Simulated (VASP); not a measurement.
# MnS (Fm-3m) in VASP: single point with PBE+U

Aim: the single point of MnS with PBE+U.

All numbers are computed with VASP 6.6.1; they aren't measurements. Logs are shortened: lines on timing, memory, paths and dates and some standing lists are left out, and cuts for length are marked.

### 1 The cell of the first run

It takes space group Fm-3m (No. 225, cubic). Conventional cell: a = 5.209 Å, b = 5.209 Å, c = 5.209 Å, α = 90.00°, β = 90.00°, γ = 90.00°. Within 3.4 Å of Mn (site symmetry m-3m) lie 6 S at 2.60 Å. Within 3.4 Å of S (site symmetry m-3m) lie 6 Mn at 2.60 Å.

### 2 Single point, PBE+U, non-collinear spin, typed start, spin-orbit coupling

INCAR

```
ALGO     = Normal         # electronic algorithm
EDIFF    = 1E-7           # SCF threshold, eV
ENCUT    = 520            # plane-wave cutoff, eV
GGA      = PE             # functional
GGA_COMPAT= False        
ISIF     = 2              # what is computed and relaxed
ISMEAR   = -1             # smearing method
LASPH    = True           # aspherical terms in the spheres
LCHARG   = False          # write CHGCAR
LDAU     = True           # DFT+U
LDAUJ    = 0 0          
LDAUL    = 2 -1           # shell
LDAUPRINT= 1            
LDAUTYPE = 2            
LDAUU    = 4 0            # U, eV
LMAXMIX  = 4              # l up to which the mixer works
LNONCOLLINEAR= True           # non-collinear magnetism
LORBIT   = 11             # projections on sites
LORBMOM  = True         
LREAL    = False          # projectors in reciprocal space
LSORBIT  = True           # spin-orbit coupling
LWAVE    = False          # write WAVECAR
MAGMOM   = 0 0 4.42 0 0 -4.42 0 0 0 0 0 0 # initial moments
NBANDS   = 52             # bands
NELM     = 150            # most SCF steps
PREC     = Accurate       # precision mode
SIGMA    = 0.05           # smearing width, eV
```

KPOINTS

```
k-points
0
Gamma
  6 6 3
```

POSCAR

```
MnS
1.0
    0.0000000000      2.6045000000      2.6045000000
    2.6045000000      0.0000000000      2.6045000000
    5.2090000000      5.2090000000      0.0000000000
Mn S
2 2
Direct
    0.0000000000      0.0000000000      0.0000000000
    0.0000000000      0.0000000000      0.5000000000
    0.5000000000      0.5000000000      0.2500000000
    0.5000000000      0.5000000000      0.7500000000
```

Potentials or basis: VASP PAW PBE potentials, release 64 (Mn_pv, S).

Started as:

```console
$ cat potpaw_PBE.64/Mn_pv/POTCAR potpaw_PBE.64/S/POTCAR > POTCAR
$ mpirun -np 1 vasp_ncl > vasp.out
```

OUTCAR:

```text
EDIFF = 1E-7
   ENCUT = 520
   GGA = PE
   ISIF = 2
   ISMEAR = -1
   LASPH = True
   LNONCOLLINEAR = True
   LORBIT = 11
   LREAL = False
   LSORBIT = True
   NELM = 150
   PREC = Accurate

 ion  position               nearest neighbor table
   1  0.000  0.000  0.000-   4 2.60   3 2.60   4 2.60   3 2.60   4 2.60   3 2.60
   2  0.000  0.000  0.500-   3 2.60   3 2.60   4 2.60   3 2.60   4 2.60   4 2.60
   3  0.500  0.500  0.250-   1 2.60   1 2.60   2 2.60   1 2.60   2 2.60   2 2.60
   4  0.500  0.500  0.750-   2 2.60   1 2.60   2 2.60   1 2.60   2 2.60   1 2.60

  LATTYP: Found a trigonal (rhomboedric) cell.
 ALAT       =     6.3796960351
 COS(alpha) =     0.8333333333

  Lattice vectors:

 A1 = (   5.2090000000,   2.6045000000,  -2.6045000000)
 A2 = (   2.6045000000,   2.6045000000,  -5.2090000000)
 A3 = (   2.6045000000,   5.2090000000,  -2.6045000000)

Analysis of symmetry for initial positions (statically):
=====================================================================
 Subroutine PRICEL returns following result:

  LATTYP: Found a face centered cubic cell.
 ALAT       =     5.2090000000

  Lattice vectors:

 A1 = (   0.0000000000,   2.6045000000,   2.6045000000)
 A2 = (   2.6045000000,   0.0000000000,   2.6045000000)
 A3 = (   2.6045000000,   2.6045000000,   0.0000000000)

   2 primitive cells build up your supercell.

 Routine SETGRP: Setting up the symmetry group for a
 trigonal (rhombohedral) supercell.

 Subroutine GETGRP returns: Found 12 space group operations
 (whereof 12 operations were pure point group operations)
 out of a pool of 12 trial point group operations.

The static configuration has the point symmetry D_3d.

Analysis of symmetry for dynamics (positions and initial velocities):
=====================================================================
 Subroutine PRICEL returns following result:

  LATTYP: Found a face centered cubic cell.
 ALAT       =     5.2090000000

  Lattice vectors:

 A1 = (   0.0000000000,   2.6045000000,   2.6045000000)
 A2 = (   2.6045000000,   0.0000000000,   2.6045000000)
 A3 = (   2.6045000000,   2.6045000000,   0.0000000000)

   2 primitive cells build up your supercell.

 Routine SETGRP: Setting up the symmetry group for a
 trigonal (rhombohedral) supercell.

 Subroutine GETGRP returns: Found 12 space group operations
 (whereof 12 operations were pure point group operations)
 out of a pool of 12 trial point group operations.

The dynamic configuration has the point symmetry D_3d.

Analysis of structural, dynamic, and magnetic symmetry:
=====================================================================
 Subroutine PRICEL returns:
 Original cell was already a primitive cell.

 Routine SETGRP: Setting up the symmetry group for a
 trigonal (rhombohedral) supercell.

 Subroutine GETGRP returns: Found  4 space group operations
 (whereof  2 operations were pure point group operations)
 out of a pool of 12 trial point group operations.

The overall configuration has the point symmetry S_2 .
 The point group associated with its full space group is C_2h.

 Subroutine INISYM returns: Found  4 space group operations
 (whereof  2 operations are pure point group operations),
 and found     1 'primitive' translations

----------------------------------------------------------------------------------------

                                     Primitive cell

  volume of cell :      70.6697

  direct lattice vectors                    reciprocal lattice vectors
     0.000000000  2.604500000  2.604500000    -0.191975427  0.191975427  0.191975427
     2.604500000  0.000000000  2.604500000     0.191975427 -0.191975427  0.191975427
     5.209000000  5.209000000  0.000000000     0.095987714  0.095987714 -0.095987714

  length of vectors
[... 247 lines left out ...]
 number of electron      37.9999977 magnetization      -0.0000240      0.0000240      0.0000000

 Free energy of the ion-electron system (eV)
  ---------------------------------------------------
  ext. energy  EPLUGINS =         0.00000000
  ---------------------------------------------------
  free energy    TOTEN  =       -26.02999718 eV

  energy without entropy =      -26.02999718  energy(sigma->0) =      -26.02999718

 E-fermi :   6.7877     XC(G=0): -10.6025

 val. band max:        5.7079678496   @ k =   0.0000   0.0000   0.3333
 cond. band min:       8.0722668128   @ k =   0.5000   0.5000   0.0000
 fundamental gap:      2.3642989632
 Fermi energy:         6.7876804993

 k-point     1 :       0.0000    0.0000    0.0000
  band No.  band energies     occupation
      1     -44.6683      1.00000
      2     -44.6683      1.00000
      3     -44.2632      1.00000
      4     -44.2632      1.00000
      5     -43.7697      1.00000
      6     -43.7697      1.00000
[... 1261 lines left out ...]
     49      11.0057      0.00000
     50      11.0059      0.00000

 [... further k-points ...]

 [bands above 50 left out]

------------------------ aborting loop because EDIFF is reached ----------------------------------------

  FORCE on cell =-STRESS in cart. coord.  units (eV):
  Direction    XX          YY          ZZ          XY          YZ          ZX
  --------------------------------------------------------------------------------------
  -------------------------------------------------------------------------------------
  Total        1.1893710      1.1893710      1.1904844     -0.0803997      0.0803131      0.0803033
  in kB       26.9646550     26.9646550     26.9898959     -1.8227707      1.8208064      1.8205842
  external PRESSURE =      26.9730687 kB  Pullay stress =       0.0000000 kB

 VOLUME and BASIS-vectors are now :
 -----------------------------------------------------------------------------
  energy-cutoff  :      520.00
  volume of cell :       70.67
      direct lattice vectors                 reciprocal lattice vectors
     0.000000000  2.604500000  2.604500000    -0.191975427  0.191975427  0.191975427
     2.604500000  0.000000000  2.604500000     0.191975427 -0.191975427  0.191975427
     5.209000000  5.209000000  0.000000000     0.095987714  0.095987714 -0.095987714

 POSITION                                       TOTAL-FORCE (eV/Angst)
 -----------------------------------------------------------------------------------
      0.00000      0.00000      0.00000         0.000000      0.000000      0.000000
      2.60450      2.60450      0.00000         0.000000      0.000000      0.000000
      2.60450      2.60450      2.60450         0.000049     -0.000049      0.000000
      5.20900      5.20900      2.60450        -0.000049      0.000049      0.000000
 -----------------------------------------------------------------------------------
    total drift:                                0.000000      0.000000      0.000000

  FREE ENERGIE OF THE ION-ELECTRON SYSTEM (eV)
  ---------------------------------------------------
  free  energy   TOTEN  =       -26.0299971830 eV

  energy  without entropy=      -26.0299971830  energy(sigma->0) =      -26.02999718

 orbital moment (x)

 # of ion     p       d       tot
 ----------------------------------------
  1         0.000  -0.000   0.000
  2        -0.000   0.000  -0.000
  3        -0.000   0.000  -0.000
  4        -0.000   0.000  -0.000
 ----------------------------------------
            0.000   0.000   0.000

 orbital moment (y)

 # of ion     p       d       tot
 ----------------------------------------
  1         0.000  -0.000   0.000
  2        -0.000   0.000  -0.000
  3         0.000   0.000   0.000
  4         0.000   0.000   0.000
 ----------------------------------------
           -0.000  -0.000  -0.000

 orbital moment (z)

 # of ion     p       d       tot
 ----------------------------------------
  1        -0.000   0.002   0.001
  2         0.000  -0.002  -0.001
  3         0.000   0.000   0.000
  4         0.000   0.000   0.000
 ----------------------------------------
           -0.000   0.000   0.000

 Spin-Orbit-Coupling matrix elements

 Ion:    1  E_soc:     -0.0270631
 l=   1
     0.0000000    -0.0036015    -0.0035958
    -0.0036015     0.0000000    -0.0036015
    -0.0035958    -0.0036015     0.0000000
 l=   2
     0.0000000    -0.0002577     0.0000000    -0.0002577    -0.0001280
    -0.0002577     0.0000000    -0.0007749    -0.0000261    -0.0002568
     0.0000000    -0.0007749     0.0000000    -0.0007749     0.0000000
    -0.0002577    -0.0000261    -0.0007749     0.0000000    -0.0002568
    -0.0001280    -0.0002568     0.0000000    -0.0002568     0.0000000
 l=   3
     0.0000000     0.0000000     0.0000000     0.0000000     0.0000000     0.0000000     0.0000000
     0.0000000     0.0000000     0.0000000     0.0000000     0.0000000     0.0000000     0.0000000
     0.0000000     0.0000000     0.0000000     0.0000000     0.0000000     0.0000000     0.0000000
     0.0000000     0.0000000     0.0000000     0.0000000     0.0000000     0.0000000     0.0000000
[... 49 lines left out ...]
 l=   2
     0.0000000     0.0000000     0.0000000     0.0000000     0.0000000
     0.0000000     0.0000000     0.0000000     0.0000000     0.0000000
     0.0000000     0.0000000     0.0000000     0.0000000     0.0000000
     0.0000000     0.0000000     0.0000000     0.0000000     0.0000000
     0.0000000     0.0000000     0.0000000     0.0000000     0.0000000
 l=   3
     0.0000000     0.0000000     0.0000000     0.0000000     0.0000000     0.0000000     0.0000000
     0.0000000     0.0000000     0.0000000     0.0000000     0.0000000     0.0000000     0.0000000
     0.0000000     0.0000000     0.0000000     0.0000000     0.0000000     0.0000000     0.0000000
     0.0000000     0.0000000     0.0000000     0.0000000     0.0000000     0.0000000     0.0000000
     0.0000000     0.0000000     0.0000000     0.0000000     0.0000000     0.0000000     0.0000000
     0.0000000     0.0000000     0.0000000     0.0000000     0.0000000     0.0000000     0.0000000
     0.0000000     0.0000000     0.0000000     0.0000000     0.0000000     0.0000000     0.0000000

 total charge

# of ion       s       p       d       tot
------------------------------------------
    1        0.214   6.167   4.909  11.289
    2        0.214   6.167   4.909  11.289
    3        1.321   2.460   0.000   3.780
    4        1.321   2.460   0.000   3.780
--------------------------------------------------
tot          3.069  17.252   9.818  30.139

 magnetization (x)

# of ion       s       p       d       tot
------------------------------------------
    1        0.000   0.000   0.000   0.000
    2       -0.000  -0.000  -0.000  -0.000
    3       -0.000  -0.000   0.000  -0.000
    4       -0.000  -0.000   0.000  -0.000
--------------------------------------------------
tot         -0.000  -0.000  -0.000  -0.000

 magnetization (y)

# of ion       s       p       d       tot
------------------------------------------
    1        0.000   0.000   0.000   0.000
    2       -0.000  -0.000  -0.000  -0.000
    3        0.000   0.000   0.000   0.000
    4        0.000   0.000   0.000   0.000
--------------------------------------------------
tot          0.000   0.000   0.000   0.000

 magnetization (z)

# of ion       s       p       d       tot
------------------------------------------
    1        0.025   0.021   4.462   4.508
    2       -0.025  -0.021  -4.462  -4.508
    3        0.000   0.000   0.000   0.000
    4        0.000   0.000   0.000   0.000
--------------------------------------------------
tot          0.000   0.000  -0.000  -0.000
```

It took 24 min on 1 thread of Intel Xeon Platinum 8259CL at 2.50GHz (Skylake/Cascade Lake), shared host; peak memory 0.48 GiB.

Results:

- Free energy: -26.0300 eV
- Pressure: 2.7 GPa
- Net moment: 0.00 μB per cell
- Valence electrons inside the program's atomic spheres: Mn 11.29; S 3.78

Stress tensor (GPa, compression positive):
```
 2.70 -0.18  0.18
-0.18  2.70  0.18
 0.18  0.18  2.70
```

Moments on the atoms (μB; x, y, z):
```
Mn   0.00  0.00  4.51
Mn   0.00  0.00 -4.51
S    0.00  0.00  0.00
S    0.00  0.00  0.00
```
